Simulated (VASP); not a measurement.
# CdTe in VASP: settings compared

CdTe is run at these levels: r2SCAN0, BLYP+D3(BJ), PBEsol; tasks: single point.

Everything below comes from runs of VASP 6.6.1. Logs are shortened: lines on timing, memory, paths and dates and some standing lists are left out, and cuts for length are marked.

## (1) The cell of the first run

The structure is cubic, space group F-43m (No. 216). The conventional cell has a = 6.367 Å, b = 6.367 Å, c = 6.367 Å, α = 90.00°, β = 90.00°, γ = 90.00°. Te (site symmetry -43m) has 4 Cd at 2.76 Å within 3.6 Å. Within 3.6 Å of Cd (site symmetry -43m) lie 4 Te at 2.76 Å.

## (2) Single point, r2SCAN0

The input, POSCAR:

```
CdTe
1.0
    0.0000000000      3.1834892848      3.1834892848
    3.1834892848      0.0000000000      3.1834892848
    3.1834892848      3.1834892848      0.0000000000
Te Cd
1 1
Direct
    0.7500000000      0.7500000000      0.7500000000
    0.0000000000      0.0000000000      0.0000000000
```

The input, INCAR.step1:

```
SYSTEM = CdTe
PREC = Accurate
ENCUT = 520
EDIFF = 1E-5
ISMEAR = -1
SIGMA = 0.05
LREAL = .FALSE.
LASPH = .TRUE.
NELM = 80
ALGO = Normal
ISIF = 2
LWAVE = .TRUE.
LCHARG = .FALSE.
GGA = PE
NBANDS = 16
```

The input, INCAR.step2:

```
SYSTEM = CdTe
PREC = Accurate
ENCUT = 520
EDIFF = 1E-7
ISMEAR = -1
SIGMA = 0.05
LREAL = .FALSE.
LASPH = .TRUE.
NELM = 80
ALGO = Normal
ISIF = 2
LWAVE = .FALSE.
LCHARG = .FALSE.
METAGGA = R2SCAN
LHFCALC = .TRUE.
AEXX = 0.25
LMIXTAU = .TRUE.
PRECFOCK = Normal
ISTART = 1
NBANDS = 16
```

The input, KPOINTS:

```
Automatic mesh
0
G
  4 4 4
  0 0 0
```

Potentials or basis: VASP PAW PBE potentials, release 64 (Te, Cd).

On the command line:

```bash
> cat potpaw_PBE.64/Te/POTCAR potpaw_PBE.64/Cd/POTCAR > POTCAR
> cp INCAR.step1 INCAR
> mpirun -np 1 vasp_std > vasp.out
> cp INCAR.step2 INCAR
> mpirun -np 1 vasp_std > vasp.out
```

OUTCAR:

```text
SYSTEM = CdTe
   PREC = Accurate
   ENCUT = 520
   EDIFF = 1E-7
   ISMEAR = -1
   LREAL = .FALSE.
   LASPH = .TRUE.
   NELM = 80
   ISIF = 2
   METAGGA = R2SCAN
   LHFCALC = .TRUE.
   AEXX = 0.25
   PRECFOCK = Normal
   ISTART = 1

 ion  position               nearest neighbor table
   1  0.750  0.750  0.750-   2 2.76   2 2.76   2 2.76   2 2.76
   2  0.000  0.000  0.000-   1 2.76   1 2.76   1 2.76   1 2.76

  LATTYP: Found a face centered cubic cell.
 ALAT       =     6.3669785696

  Lattice vectors:

 A1 = (   0.0000000000,   3.1834892848,   3.1834892848)
 A2 = (   3.1834892848,   0.0000000000,   3.1834892848)
 A3 = (   3.1834892848,   3.1834892848,   0.0000000000)

Analysis of symmetry for initial positions (statically):
=====================================================================
 Subroutine PRICEL returns:
 Original cell was already a primitive cell.

 Routine SETGRP: Setting up the symmetry group for a
 face centered cubic supercell.

 Subroutine GETGRP returns: Found 24 space group operations
 (whereof 24 operations were pure point group operations)
 out of a pool of 48 trial point group operations.

The static configuration has the point symmetry T_d .

Analysis of symmetry for dynamics (positions and initial velocities):
=====================================================================
 Subroutine PRICEL returns:
 Original cell was already a primitive cell.

 Routine SETGRP: Setting up the symmetry group for a
 face centered cubic supercell.

 Subroutine GETGRP returns: Found 24 space group operations
 (whereof 24 operations were pure point group operations)
 out of a pool of 48 trial point group operations.

The dynamic configuration has the point symmetry T_d .

 Subroutine INISYM returns: Found 24 space group operations
 (whereof 24 operations are pure point group operations),
 and found     1 'primitive' translations

----------------------------------------------------------------------------------------

                                     Primitive cell

  volume of cell :      64.5268

  direct lattice vectors                    reciprocal lattice vectors
     0.000000000  3.183489285  3.183489285    -0.157060368  0.157060368  0.157060368
     3.183489285  0.000000000  3.183489285     0.157060368 -0.157060368  0.157060368
     3.183489285  3.183489285  0.000000000     0.157060368  0.157060368 -0.157060368

[... 72 lines left out ...]
   ISIF   =      2    stress and relaxation
   ISYM   =      3    0-nonsym 1-usesym 2-fastsym
   POTIM  = 0.5000    time-step for ionic-motion
   TEBEG  =    0.0;   TEEND  =   0.0 temperature during run
   PSTRESS=    0.0 pullay stress
   NELECT =      18.0000    total number of electrons
   NUPDOWN=      -1.0000    fix difference up-down
   EMIN   =  10.00;   EMAX   =-10.00  energy-range for DOS
   EFERMI =   0.00;   METHOD = LEGACY
   ISMEAR =    -1;   SIGMA  =   0.05  broadening in eV -4-tet -1-fermi 0-gaus
   EFERMI_NEDOS =   21; number of points for ismear=-14 and -15
   IALGO  =     38    algorithm
   IMIX   =      1    mixing-type and parameters
     AMIX     =   0.40;   BMIX     =  1.00
     AMIX_MAG =   1.60;   BMIX_MAG =  1.00
  volume/ion in A,a.u.               =      32.26       217.72
  Fermi-wavevector in a.u.,A,eV,Ry     =   1.069676  2.021395 15.567880  1.144207
  Thomas-Fermi vector in A             =   2.205363
   LORBIT       =      0    0 simple, 1 ext, 2 COOP (PROOUT), +10 PAW based schemes
   METAGGA = R2SCAN    functional components
   LHFCALC =     T    Hartree Fock is set to
   PRECFOCK=normal    Normal, Fast or Accurate (Low or Medium for compatibility)
   ENCUT4O =  -1.0   cutoff for four orbital integrals eV
   NKREDX  =     1    reduce k-point grid by
   NKREDY  =     1    reduce k-point grid by
   NKREDZ  =     1    reduce k-point grid by
   AEXX    =    0.2500 exact exchange contribution
   HFSCREEN=    0.0000 screening length (either q_TF or 0.3 A-1)
   HFSCREENC=   0.0000 screening length for correlation (either q_TF or 0.3 A-1)
   ENCUTFOCK=  -1.0 apply spherical cutoff to Coloumb kernel
   IVDW    =     0    specifies the selected vdW correction
   LEPSILON=     F    determine dielectric tensor
   LRPA    =     F    only Hartree local field effects (RPA)
 non-spin polarized calculation
  energy-cutoff  :      520.00
  volume of cell :       64.53
 maximum number of plane-waves:      1807
 NGX is ok and might be reduce to    36
  NGX = 28; NGY = 28; NGZ = 28

 number of electron      18.0000001 magnetization

 Free energy of the ion-electron system (eV)
  ---------------------------------------------------
  ext. energy  EPLUGINS =         0.00000000
  ---------------------------------------------------
  free energy    TOTEN  =       -38.08182745 eV

  energy without entropy =      -38.08182745  energy(sigma->0) =      -38.08182745

 E-fermi :   2.9143     XC(G=0):  -7.3159

 val. band max:        1.8237117591   @ k =   0.0000   0.0000   0.0000
 cond. band min:       4.5684911605   @ k =   0.0000   0.0000   0.0000
 fundamental gap:      2.7447794014
 Fermi energy:         2.9142625383

 k-point     1 :       0.0000    0.0000    0.0000
  band No.  band energies     occupation
      1     -10.9570      2.00000
      2      -8.2130      2.00000
      3      -8.2130      2.00000
      4      -8.2130      2.00000
      5      -7.8904      2.00000
      6      -7.8904      2.00000
[... 129 lines left out ...]
      3      -8.0567      2.00000
      4      -7.9283      2.00000
      5      -7.8916      2.00000
      6      -7.0567      2.00000
[... 8 lines left out ...]
     15      15.4838      0.00000
     16      15.6183      0.00000

------------------------ aborting loop because EDIFF is reached ----------------------------------------

  FORCE on cell =-STRESS in cart. coord.  units (eV):
  Direction    XX          YY          ZZ          XY          YZ          ZX
  --------------------------------------------------------------------------------------
  -------------------------------------------------------------------------------------
  Total        1.6053107      1.6053107      1.6053107     -0.0000000      0.0000000     -0.0000000
  in kB       39.8592854     39.8592854     39.8592854     -0.0000000      0.0000000     -0.0000000
  external PRESSURE =      39.8592854 kB  Pullay stress =       0.0000000 kB

 VOLUME and BASIS-vectors are now :
 -----------------------------------------------------------------------------
  energy-cutoff  :      520.00
  volume of cell :       64.53
      direct lattice vectors                 reciprocal lattice vectors
     0.000000000  3.183489285  3.183489285    -0.157060368  0.157060368  0.157060368
     3.183489285  0.000000000  3.183489285     0.157060368 -0.157060368  0.157060368
     3.183489285  3.183489285  0.000000000     0.157060368  0.157060368 -0.157060368

 POSITION                                       TOTAL-FORCE (eV/Angst)
 -----------------------------------------------------------------------------------
      4.77523      4.77523      4.77523         0.000000      0.000000      0.000000
      0.00000      0.00000      0.00000        -0.000000     -0.000000     -0.000000
 -----------------------------------------------------------------------------------
    total drift:                                0.000001     -0.000000      0.000001

  FREE ENERGIE OF THE ION-ELECTRON SYSTEM (eV)
  ---------------------------------------------------
  free  energy   TOTEN  =       -38.0818274470 eV

  energy  without entropy=      -38.0818274470  energy(sigma->0) =      -38.08182745
```

OSZICAR.step1:

```text
N       E                     dE             d eps       ncg     rms          rms(c)
DAV:   1     0.104100099600E+03    0.10410E+03   -0.84299E+03   256   0.984E+02
DAV:   2    -0.127554243392E+01   -0.10538E+03   -0.10040E+03   304   0.235E+02
DAV:   3    -0.482900393855E+01   -0.35535E+01   -0.35483E+01   312   0.474E+01
DAV:   4    -0.485975215545E+01   -0.30748E-01   -0.30746E-01   392   0.383E+00
DAV:   5    -0.485981557001E+01   -0.63415E-04   -0.63414E-04   336   0.165E-01    0.624E+00
DAV:   6    -0.463438755803E+01    0.22543E+00   -0.38688E-01   304   0.777E+00    0.499E+00
DAV:   7    -0.461638953949E+01    0.17998E-01   -0.12611E-01   296   0.231E+00    0.185E+00
DAV:   8    -0.461747008287E+01   -0.10805E-02   -0.12961E-02   272   0.131E+00    0.522E-01
DAV:   9    -0.461783145958E+01   -0.36138E-03   -0.98038E-04   296   0.342E-01    0.133E-01
DAV:  10    -0.461791433882E+01   -0.82879E-04   -0.13173E-04   304   0.102E-01    0.524E-02
DAV:  11    -0.461795650355E+01   -0.42165E-04   -0.72536E-05   280   0.586E-02    0.277E-02
DAV:  12    -0.461795544080E+01    0.10627E-05   -0.29850E-06   240   0.173E-02
   1 F= -.46179554E+01 E0= -.46179528E+01  d E =-.532069E-05
```

Wall time 32 min (1 thread of Intel Xeon 8259CL, shared host); peak memory 0.23 GiB.

Results:

* Free energy: -38.0818 eV
* Pressure: 4.0 GPa
* Band gap on the k mesh: 2.74 eV

Caveat: the k points lie up to 0.43 Å⁻¹ apart; the PAW data sets were made with another functional, which shifts forces and pressure a little; spin-orbit coupling is left out, which moves the levels of the heavy elements.

## (3) Single point, r2SCAN0

This run uses another cell than the first one, of 33.58 Å³/atom.

The input, POSCAR:

```
CdTe
1.0
    0.0000000000      3.2262257841      3.2262257841
    3.2262257841      0.0000000000      3.2262257841
    3.2262257841      3.2262257841      0.0000000000
Te Cd
1 1
Direct
    0.7500000000      0.7500000000      0.7500000000
    0.0000000000      0.0000000000      0.0000000000
```

The input, INCAR.step1:

```
SYSTEM = CdTe
  ALGO = Normal
  EDIFF = 1E-5
  ENCUT = 520
  GGA = PE
  ISIF = 2
  ISMEAR = -1
  LASPH = .TRUE.
  LCHARG = .FALSE.
  LREAL = .FALSE.
  LWAVE = .TRUE.
  NBANDS = 16
  NELM = 100
  PREC = Accurate
  SIGMA = 0.05
```

The input, INCAR.step2:

```
SYSTEM = CdTe
  AEXX = 0.25
  ALGO = Normal
  EDIFF = 1E-7
  ENCUT = 520
  ISIF = 2
  ISMEAR = -1
  ISTART = 1
  LASPH = .TRUE.
  LCHARG = .FALSE.
  LHFCALC = .TRUE.
  LMIXTAU = .TRUE.
  LREAL = .FALSE.
  LWAVE = .FALSE.
  METAGGA = R2SCAN
  NBANDS = 16
  NELM = 100
  PREC = Accurate
  PRECFOCK = Normal
  SIGMA = 0.05
```

The input, KPOINTS:

```
k-points
0
G
  4 4 4
  0 0 0
```

Potentials or basis: VASP PAW PBE potentials, release 64 (Te, Cd).

On the command line:

```bash
> cat potpaw_PBE.64/Te/POTCAR potpaw_PBE.64/Cd/POTCAR > POTCAR
> cp INCAR.step1 INCAR
> mpirun -np 1 vasp_std > vasp.out
> cp INCAR.step2 INCAR
> mpirun -np 1 vasp_std > vasp.out
```

Wall time 24 min (1 thread of Intel Xeon 8259CL, shared host); peak memory 0.24 GiB.

Results (log left out):

- Free energy: -38.1285 eV
- Pressure: 1.7 GPa
- Band gap on the k mesh: 2.60 eV

Levels at points of the mesh, in eV from the valence-band top:
```csv
k point,band 7,band 8,band 9,band 10,band 11,band 12
"(0.00, 0.00, 0.00)",0.00,0.00,0.00,2.60,6.47,6.47
"(0.50, 0.00, 0.00)",-4.94,-0.87,-0.87,3.60,7.03,7.03
"(0.50, 0.50, 0.00)",-4.76,-2.11,-2.11,4.09,4.37,11.20
```

Caveat: the k points lie up to 0.42 Å⁻¹ apart; the PAW data sets were made with another functional, which shifts forces and pressure a little; spin-orbit coupling is left out, which moves the levels of the heavy elements.

(Continued in part 2 of 2.)
